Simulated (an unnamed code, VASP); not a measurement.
# ZrSe2 in two plane-wave programs

Wanted: the spread between two codes on one cell, functional and k mesh. The cell is taken from a series of runs on this material, whose earlier steps may have relaxed, scaled, displaced or heated it; both programs get it as it stands.

Main program and level: unnamed code; plane waves, with VASP 6.6.1 beside it; LDA.

## 1. Set-up

It takes space group P-3m1 (No. 164, trigonal). The conventional cell has a = 3.694 Å, b = 3.694 Å, c = 5.953 Å, α = 90.00°, β = 90.00°, γ = 120.00°. Zr has 6 Se at 2.66 Å nearest. Se has 3 Zr at 2.66 Å nearest. Farther neighbours and most contacts between anions are not listed.

## 2. VASP: zone-centre phonons, LDA

Second derivatives magnify differences that forces hide, and they need a tight electronic threshold.

Lines of VASP's logs that name or quote its potential files are left out.

INCAR

```
SYSTEM = ZrSe2
PREC = Accurate
ENCUT = 500
EDIFF = 1E-08
NELM = 120
ISMEAR = 1
SIGMA = 0.2
LREAL = .FALSE.
ALGO = Normal
GGA = CA
NBANDS = 18
LASPH = .TRUE.
LORBIT = 11
LWAVE = .FALSE.
LCHARG = .FALSE.
ISIF = 2
IBRION = 8
GGA_COMPAT = .FALSE.
KPAR = 2
```

POSCAR

```
ZrSe2
1.0
    3.6937327057      0.0000000000      0.0000000000
   -1.8468663528      3.1988663579      0.0000000000
    0.0000000000      0.0000000000      5.9531987817
Zr Se
1 2
Direct
    0.0000000000      0.0000000000      0.0000000000
    0.3333333333      0.6666666667      0.2659843915
    0.6666666667      0.3333333333      0.7340156085
```

KPOINTS

```
Automatic mesh
0
Gamma
15 15 8
0 0 0
```

PAW data sets: Zr_sv and Se (LDA family, release 64).

Started as:

```
mpirun -np 2 vasp_std
```

Numbers of over 12 decimals in the logs are rounded to 6 here.

The program printed:

```text
[banner, memory and clock lines left out]
running    2 mpi-ranks, on    1 nodes
 distrk:  each k-point on    1 cores,    2 groups
 distr:  one band on    1 cores,    1 groups

 POSCAR found type information on POSCAR ZrSe
 POSCAR found :  2 types and       3 ions
 LDA part: xc-table for (Slater(with rela. corr.)+CA(PZ))
 , standard interpolation
 POSCAR, INCAR and KPOINTS ok, starting setup
 FFT: planning ... GRIDC
 FFT: planning ... GRID_SOFT
 FFT: planning ... GRID
 WAVECAR not read
 entering main loop
       N       E                     dE             d eps       ncg     rms          rms(c)
DAV:   1     0.160393783030E+03    0.16039E+03   -0.11595E+04  6920   0.119E+03
DAV:   2    -0.137996266523E+02   -0.17419E+03   -0.17101E+03  8916   0.279E+02
DAV:   3    -0.229037449179E+02   -0.91041E+01   -0.90582E+01 11202   0.576E+01
DAV:   4    -0.231192229296E+02   -0.21548E+00   -0.21519E+00  9706   0.768E+00
DAV:   5    -0.231232907425E+02   -0.40678E-02   -0.40668E-02 10244   0.873E-01    0.145E+01
DAV:   6    -0.217580997643E+02    0.13652E+01   -0.52006E+00  7928   0.123E+01    0.600E+00
DAV:   7    -0.216705275579E+02    0.87572E-01   -0.47410E-01  7894   0.381E+00    0.293E+00
DAV:   8    -0.216586232860E+02    0.11904E-01   -0.96296E-02  9332   0.172E+00    0.486E-01
DAV:   9    -0.216575404817E+02    0.10828E-02   -0.11335E-02  7960   0.789E-01    0.231E-01
DAV:  10    -0.216575685160E+02   -0.28034E-04   -0.12495E-03  9916   0.230E-01    0.101E-01
DAV:  11    -0.216575292799E+02    0.39236E-04   -0.13378E-04  7906   0.630E-02    0.247E-02
DAV:  12    -0.216575295840E+02   -0.30414E-06   -0.87238E-06 10660   0.211E-02    0.522E-03
DAV:  13    -0.216575294467E+02    0.13732E-06   -0.88905E-07  8206   0.623E-03    0.262E-03
DAV:  14    -0.216575294676E+02   -0.20897E-07   -0.10927E-07  9184   0.208E-03    0.711E-04
DAV:  15    -0.216575294634E+02    0.41728E-08   -0.21131E-08  6100   0.943E-04
   1 F= -.21657529E+02 E0= -.21658191E+02  d E =0.198354E-02
 Linear response reoptimize wavefunctions to high precision
DAV:   1    -0.216575294638E+02   -0.40859E-09   -0.19683E-09  5214   0.271E-04
DAV:   2    -0.216575294638E+02   -0.26148E-10   -0.29998E-10  4410   0.107E-04
 Linear response DOF=           4
 Linear response progress:
  Degree of freedom:   1/  4
       N       E                     dE             d eps       ncg     rms          rms(c)
RMM:   1    -0.708503306639E+00   -0.70850E+00    0.31280E+00 19345   0.149E+01
RMM:   2    -0.655988563343E+00    0.52515E-01   -0.21569E-01 27942   0.287E+00    0.208E-01
RMM:   3    -0.658310865051E+00   -0.23223E-02   -0.37423E-02 33276   0.859E-01    0.809E-02
RMM:   4    -0.660617634547E+00   -0.23068E-02   -0.71552E-03 41849   0.290E-01    0.505E-02
RMM:   5    -0.660992257325E+00   -0.37462E-03   -0.55803E-04 42218   0.940E-02    0.170E-02
RMM:   6    -0.660958725676E+00    0.33532E-04   -0.94559E-05 44356   0.416E-02    0.174E-03
RMM:   7    -0.660932806038E+00    0.25920E-04   -0.30369E-05 44865   0.205E-02    0.150E-03
RMM:   8    -0.660938022660E+00   -0.52166E-05   -0.16362E-05 46390   0.121E-02    0.671E-04
RMM:   9    -0.660944885338E+00   -0.68627E-05   -0.10088E-05 46309   0.781E-03    0.110E-04
RMM:  10    -0.660947234101E+00   -0.23488E-05   -0.68211E-06 47267   0.543E-03    0.788E-05
RMM:  11    -0.660946804414E+00    0.42969E-06   -0.52663E-06 47786   0.412E-03    0.150E-04
RMM:  12    -0.660947312102E+00   -0.50769E-06   -0.40259E-06 46938   0.323E-03    0.169E-04
RMM:  13    -0.660948221224E+00   -0.90912E-06   -0.33725E-06 46348   0.264E-03    0.190E-04
RMM:  14    -0.660949634003E+00   -0.14128E-05   -0.26710E-06 45781   0.221E-03    0.184E-04
RMM:  15    -0.660950329608E+00   -0.69561E-06   -0.23165E-06 46765   0.186E-03    0.196E-04
 first order change of Fermi-energy  -0.16832E-03
 force on displaced ion       1 direction 1 :  -3.101   0.000   0.000
 Linear response progress:
  Degree of freedom:   2/  4
       N       E                     dE             d eps       ncg     rms          rms(c)
RMM:   1    -0.784255741303E+00   -0.78426E+00    0.34773E+00  7690   0.154E+01
RMM:   2    -0.732399097205E+00    0.51857E-01   -0.20292E-01 11027   0.273E+00    0.220E-01
RMM:   3    -0.734926808042E+00   -0.25277E-02   -0.42069E-02 13364   0.813E-01    0.893E-02
RMM:   4    -0.737906546026E+00   -0.29797E-02   -0.10077E-02 16525   0.274E-01    0.678E-02
RMM:   5    -0.738180465154E+00   -0.27392E-03   -0.23474E-04 16516   0.646E-02    0.359E-02
RMM:   6    -0.738225512136E+00   -0.45047E-04   -0.46674E-05 16209   0.337E-02    0.465E-03
RMM:   7    -0.738182559768E+00    0.42952E-04   -0.19291E-05 17367   0.172E-02    0.145E-03
RMM:   8    -0.738192546781E+00   -0.99870E-05   -0.51166E-06 17391   0.885E-03    0.961E-04
RMM:   9    -0.738195221580E+00   -0.26748E-05   -0.63450E-06 17657   0.509E-03    0.226E-04
RMM:  10    -0.738194616339E+00    0.60524E-06    0.10149E-06 18533   0.325E-03    0.202E-04
RMM:  11    -0.738193822371E+00    0.79397E-06   -0.92026E-06 18408   0.236E-03    0.937E-05
RMM:  12    -0.738193291176E+00    0.53120E-06   -0.48513E-06 18104   0.182E-03    0.962E-05
RMM:  13    -0.738193578264E+00   -0.28709E-06   -0.40243E-06 17977   0.143E-03    0.175E-05
RMM:  14    -0.738193719533E+00   -0.14127E-06   -0.38832E-06 18739   0.116E-03    0.155E-05
[...]
RMM:  19    -0.738193951407E+00   -0.67831E-08   -0.15296E-06 18253   0.551E-04    0.253E-05
RMM:  20    -0.738193968589E+00   -0.17181E-07   -0.11512E-06 18223   0.492E-04    0.272E-05
RMM:  21    -0.738193978622E+00   -0.10033E-07   -0.98240E-07 17262   0.443E-04    0.291E-05
RMM:  22    -0.738193993240E+00   -0.14618E-07   -0.87182E-07 17746   0.402E-04    0.305E-05
RMM:  23    -0.738193965450E+00    0.27790E-07   -0.72702E-07 17767   0.368E-04    0.340E-05
RMM:  24    -0.738193943749E+00    0.21701E-07   -0.59607E-07 16931   0.337E-04    0.369E-05
RMM:  25    -0.738193945128E+00   -0.13794E-08   -0.58737E-07 15610   0.311E-04    0.383E-05
RMM:  26    -0.738193948995E+00   -0.38673E-08   -0.53164E-07 15322   0.289E-04    0.396E-05
 first order change of Fermi-energy  -0.75276E-04
 force on displaced ion       1 direction 3 :   0.000  -0.000 -13.608
 Linear response progress:
  Degree of freedom:   3/  4
       N       E                     dE             d eps       ncg     rms          rms(c)
RMM:   1    -0.874117112424E-01   -0.87412E-01   -0.24953E-02 83480   0.132E+00
RMM:   2    -0.804214371061E-01    0.69903E-02   -0.58571E-03 63190   0.376E-01    0.981E-02
RMM:   3    -0.807623708391E-01   -0.34093E-03   -0.99349E-04 70420   0.126E-01    0.551E-02
RMM:   4    -0.811746882765E-01   -0.41232E-03   -0.26726E-04 67763   0.749E-02    0.106E-02
RMM:   5    -0.811626458272E-01    0.12042E-04   -0.79231E-05 75544   0.304E-02    0.530E-03
RMM:   6    -0.811800340084E-01   -0.17388E-04   -0.15511E-05 81797   0.128E-02    0.262E-03
RMM:   7    -0.811852800353E-01   -0.52460E-05    0.92914E-07 82559   0.564E-03    0.159E-03
RMM:   8    -0.811883322262E-01   -0.30522E-05   -0.65795E-06 82977   0.293E-03    0.426E-04
RMM:   9    -0.811894363374E-01   -0.11041E-05    0.48881E-06 85891   0.144E-03    0.238E-04
RMM:  10    -0.811897913046E-01   -0.35497E-06   -0.12039E-06 85990   0.761E-04    0.537E-05
RMM:  11    -0.811898461131E-01   -0.54808E-07    0.15103E-06 87513   0.421E-04    0.579E-05
RMM:  12    -0.811898533316E-01   -0.72186E-08   -0.53774E-07 84730   0.258E-04    0.150E-05
RMM:  13    -0.811898256839E-01    0.27648E-07    0.28539E-07 86952   0.174E-04    0.170E-05
RMM:  14    -0.811898590335E-01   -0.33350E-07   -0.20746E-07 85090   0.132E-04    0.468E-06
RMM:  15    -0.811898810554E-01   -0.22022E-07    0.64227E-08 87316   0.107E-04    0.122E-06
RMM:  16    -0.811898823961E-01   -0.13407E-08   -0.64344E-08 85154   0.940E-05    0.202E-06
 first order change of Fermi-energy   0.12233E-04
 force on displaced ion       2 direction 1 :  -3.892   0.000   0.000
 Linear response progress:
  Degree of freedom:   4/  4
       N       E                     dE             d eps       ncg     rms          rms(c)
RMM:   1    -0.108459489328E+00   -0.10846E+00   -0.16741E-02 17475   0.133E+00
RMM:   2    -0.999955456725E-01    0.84639E-02   -0.51920E-03 13451   0.366E-01    0.176E-01
RMM:   3    -0.100164757997E+00   -0.16921E-03   -0.76240E-04 14385   0.122E-01    0.116E-01
RMM:   4    -0.100328256402E+00   -0.16350E-03   -0.23205E-04 15115   0.599E-02    0.454E-02
RMM:   5    -0.100420516921E+00   -0.92261E-04   -0.60836E-05 15618   0.327E-02    0.101E-02
RMM:   6    -0.100415268071E+00    0.52489E-05   -0.20519E-05 16625   0.149E-02    0.409E-03
RMM:   7    -0.100410040175E+00    0.52279E-05   -0.52620E-06 16372   0.764E-03    0.112E-03
RMM:   8    -0.100409304855E+00    0.73532E-06   -0.22105E-06 17019   0.346E-03    0.603E-04
RMM:   9    -0.100410659414E+00   -0.13546E-05   -0.45236E-07 16780   0.190E-03    0.139E-04
RMM:  10    -0.100410850641E+00   -0.19123E-06    0.41869E-06 17836   0.928E-04    0.555E-05
RMM:  11    -0.100410889975E+00   -0.39334E-07   -0.69494E-08 17458   0.497E-04    0.319E-05
RMM:  12    -0.100410917891E+00   -0.27916E-07    0.68711E-07 17367   0.298E-04    0.216E-05
RMM:  13    -0.100410904126E+00    0.13764E-07   -0.91048E-08 17391   0.197E-04    0.125E-05
RMM:  14    -0.100410912669E+00   -0.85429E-08    0.13715E-07 17755   0.137E-04    0.976E-06
RMM:  15    -0.100410942174E+00   -0.29504E-07   -0.63835E-08 16859   0.116E-04    0.561E-06
RMM:  16    -0.100410934965E+00    0.72084E-08    0.11392E-08 17376   0.987E-05    0.250E-06
 first order change of Fermi-energy  -0.11935E+00
 force on displaced ion       2 direction 3 :  -0.000   0.000  -8.938
 Linear response finished
```

Hardware: 2 MPI ranks of Intel Xeon Platinum 8259CL at 2.50GHz (Skylake/Cascade Lake), shared host.

Parts of OUTCAR (step 2):

```text
ion  position               nearest neighbor table
   1  0.000  0.000  0.000-   2 2.66   3 2.66   2 2.66   3 2.66   3 2.66   2 2.66
   2  0.333  0.667  0.266-   1 2.66   1 2.66   1 2.66
   3  0.667  0.333  0.734-   1 2.66   1 2.66   1 2.66

  LATTYP: Found a hexagonal cell.
 ALAT       =     3.6937327057
 C/A-ratio  =     1.6117026477

 Subroutine GETGRP returns: Found 12 space group operations
 (whereof 12 operations were pure point group operations)

The static configuration has the point symmetry D_3d.

 Found    192 irreducible k-points:

   k-points           NKPTS =    192   k-points in BZ     NKDIM =    192   number of bands    NBANDS=     18

   dimension x,y,z NGX =    28 NGY =   28 NGZ =   48
   dimension x,y,z NGXF=    56 NGYF=   56 NGZF=   96

   ENCUT  =  500.0 eV  36.75 Ry    6.06 a.u.   6.73  6.73 10.85*2*pi/ulx,y,z

   NELECT =      24.0000    total number of electrons

 k-points in reciprocal lattice and weights: Automatic mesh
   0.00000000  0.00000000  0.00000000       0.001
   0.06666667  0.00000000  0.00000000       0.003
   0.13333333  0.00000000  0.00000000       0.003
   0.20000000 -0.00000000  0.00000000       0.003
   0.26666667  0.00000000  0.00000000       0.003
   0.33333333 -0.00000000  0.00000000       0.003
   0.40000000  0.00000000  0.00000000       0.003
   0.46666667 -0.00000000  0.00000000       0.003
   0.06666667  0.06666667  0.00000000       0.003
[...]
0.33333333  0.26666667  0.50000000       0.007
   0.33333333  0.33333333  0.50000000       0.001

 average (electrostatic) potential at core
       1 -78.6870       2 -58.6597       3 -58.6597

  Total        0.1079711      0.1079711      0.1174128      0.0000000      0.0000000      0.0000000
  in kB        2.4592693      2.4592693      2.6743240      0.0000000      0.0000000      0.0000000
  external PRESSURE =       2.5309542 kB  Pullay stress =       0.0000000 kB

  energy-cutoff  :      500.00
  volume of cell :       70.34
      direct lattice vectors                 reciprocal lattice vectors
     3.693732706  0.000000000  0.000000000     0.270728848  0.156305373  0.000000000
    -1.846866353  3.198866358  0.000000000     0.000000000  0.312610746  0.000000000
     0.000000000  0.000000000  5.953198782     0.000000000  0.000000000  0.167976921

 POSITION                                       TOTAL-FORCE (eV/Angst)
 -----------------------------------------------------------------------------------
      0.00000      0.00000      0.00000         0.000000      0.000000      0.000000
     -0.00000      2.13258      1.58346         0.000000      0.000000      0.040585
      1.84687      1.06629      4.36974        -0.000000      0.000000     -0.040585
 -----------------------------------------------------------------------------------
    total drift:                               -0.000000     -0.000000      0.000000

 Eigenvectors and eigenvalues of the dynamical matrix
 ----------------------------------------------------

   1 f  =    7.582542 THz    47.642519 2PiTHz  252.926391 cm-1    31.358862 meV
             X         Y         Z           dx          dy          dz
      0.000000  0.000000  0.000000    -0.000000   -0.000000   -0.796296
     -0.000000  2.132578  1.583458    -0.000000   -0.000000    0.427734
      1.846866  1.066289  4.369741     0.000000   -0.000000    0.427734

   2 f  =    5.856211 THz    36.795658 2PiTHz  195.342166 cm-1    24.219331 meV
             X         Y         Z           dx          dy          dz
      0.000000  0.000000  0.000000    -0.000000    0.000000    0.000000
     -0.000000  2.132578  1.583458    -0.000000    0.000000    0.707107
      1.846866  1.066289  4.369741     0.000000   -0.000000   -0.707107

   3 f  =    4.409955 THz    27.708563 2PiTHz  147.100259 cm-1    18.238099 meV
             X         Y         Z           dx          dy          dz
      0.000000  0.000000  0.000000     0.000000    0.000000   -0.000000
     -0.000000  2.132578  1.583458     0.603359    0.368725    0.000000
      1.846866  1.066289  4.369741    -0.603359   -0.368725   -0.000000

   4 f  =    4.409955 THz    27.708563 2PiTHz  147.100259 cm-1    18.238099 meV
             X         Y         Z           dx          dy          dz
      0.000000  0.000000  0.000000    -0.000000    0.000000   -0.000000
     -0.000000  2.132578  1.583458    -0.368725    0.603359   -0.000000
      1.846866  1.066289  4.369741     0.368725   -0.603359    0.000000

   5 f  =    3.599051 THz    22.613505 2PiTHz  120.051424 cm-1    14.884473 meV
             X         Y         Z           dx          dy          dz
      0.000000  0.000000  0.000000     0.683386    0.417650   -0.000000
     -0.000000  2.132578  1.583458    -0.361282   -0.220797   -0.000000
      1.846866  1.066289  4.369741    -0.361282   -0.220797   -0.000000

   6 f  =    3.599051 THz    22.613505 2PiTHz  120.051424 cm-1    14.884473 meV
             X         Y         Z           dx          dy          dz
      0.000000  0.000000  0.000000    -0.417650    0.683386    0.000000
     -0.000000  2.132578  1.583458     0.220797   -0.361282   -0.000000
      1.846866  1.066289  4.369741     0.220797   -0.361282    0.000000

   7 f/i=    0.001867 THz     0.011734 2PiTHz    0.062293 cm-1     0.007723 meV
             X         Y         Z           dx          dy          dz
      0.000000  0.000000  0.000000    -0.000000    0.000000   -0.604907
     -0.000000  2.132578  1.583458    -0.000000    0.000000   -0.563066
      1.846866  1.066289  4.369741    -0.000000    0.000000   -0.563066

   8 f/i=    0.028443 THz     0.178711 2PiTHz    0.948745 cm-1     0.117629 meV
             X         Y         Z           dx          dy          dz
      0.000000  0.000000  0.000000    -0.273133    0.532870    0.000000
     -0.000000  2.132578  1.583458    -0.258324    0.503977    0.000000
      1.846866  1.066289  4.369741    -0.258324    0.503977    0.000000

   9 f/i=    0.028443 THz     0.178711 2PiTHz    0.948745 cm-1     0.117629 meV
             X         Y         Z           dx          dy          dz
      0.000000  0.000000  0.000000    -0.532870   -0.273133    0.000000
     -0.000000  2.132578  1.583458    -0.503977   -0.258324    0.000000
      1.846866  1.066289  4.369741    -0.503977   -0.258324    0.000000

 ELASTIC MODULI CONTR FROM IONIC RELAXATION (kBar)
 Direction    XX          YY          ZZ          XY          YZ          ZX
 --------------------------------------------------------------------------------
 XX        -462.8922   -262.2273   -577.7355     -0.0000    260.3303      0.0000
 YY        -262.2273   -462.8922   -577.7355     -0.0000   -260.3303     -0.0000
 ZZ        -577.7355   -577.7355   -920.6161     -0.0000     -0.0000     -0.0000
 XY          -0.0000     -0.0000     -0.0000   -100.3324     -0.0000    238.2212
 YZ         260.3303   -260.3303     -0.0000     -0.0000   -675.4734     -0.0000
 ZX           0.0000     -0.0000     -0.0000    238.2212     -0.0000   -565.6133
 --------------------------------------------------------------------------------
```

(Part 1 of 2 ends here.)

[Lines on the potential files, build, host, timing and source positions are cut from VASP's logs without a mark.]

[Logs are printed without paths, hosts, clocks, repeated set-up lines and the standing remarks that a program may print on its own settings, such as how far it seeks lower states.]

[Hosts, paths, dates, database ids (printed as entryN), source tags and the programs' standing remarks are cut or masked in the printed files.]

[VASP runs that did not converge can be left out without a line of their own.]
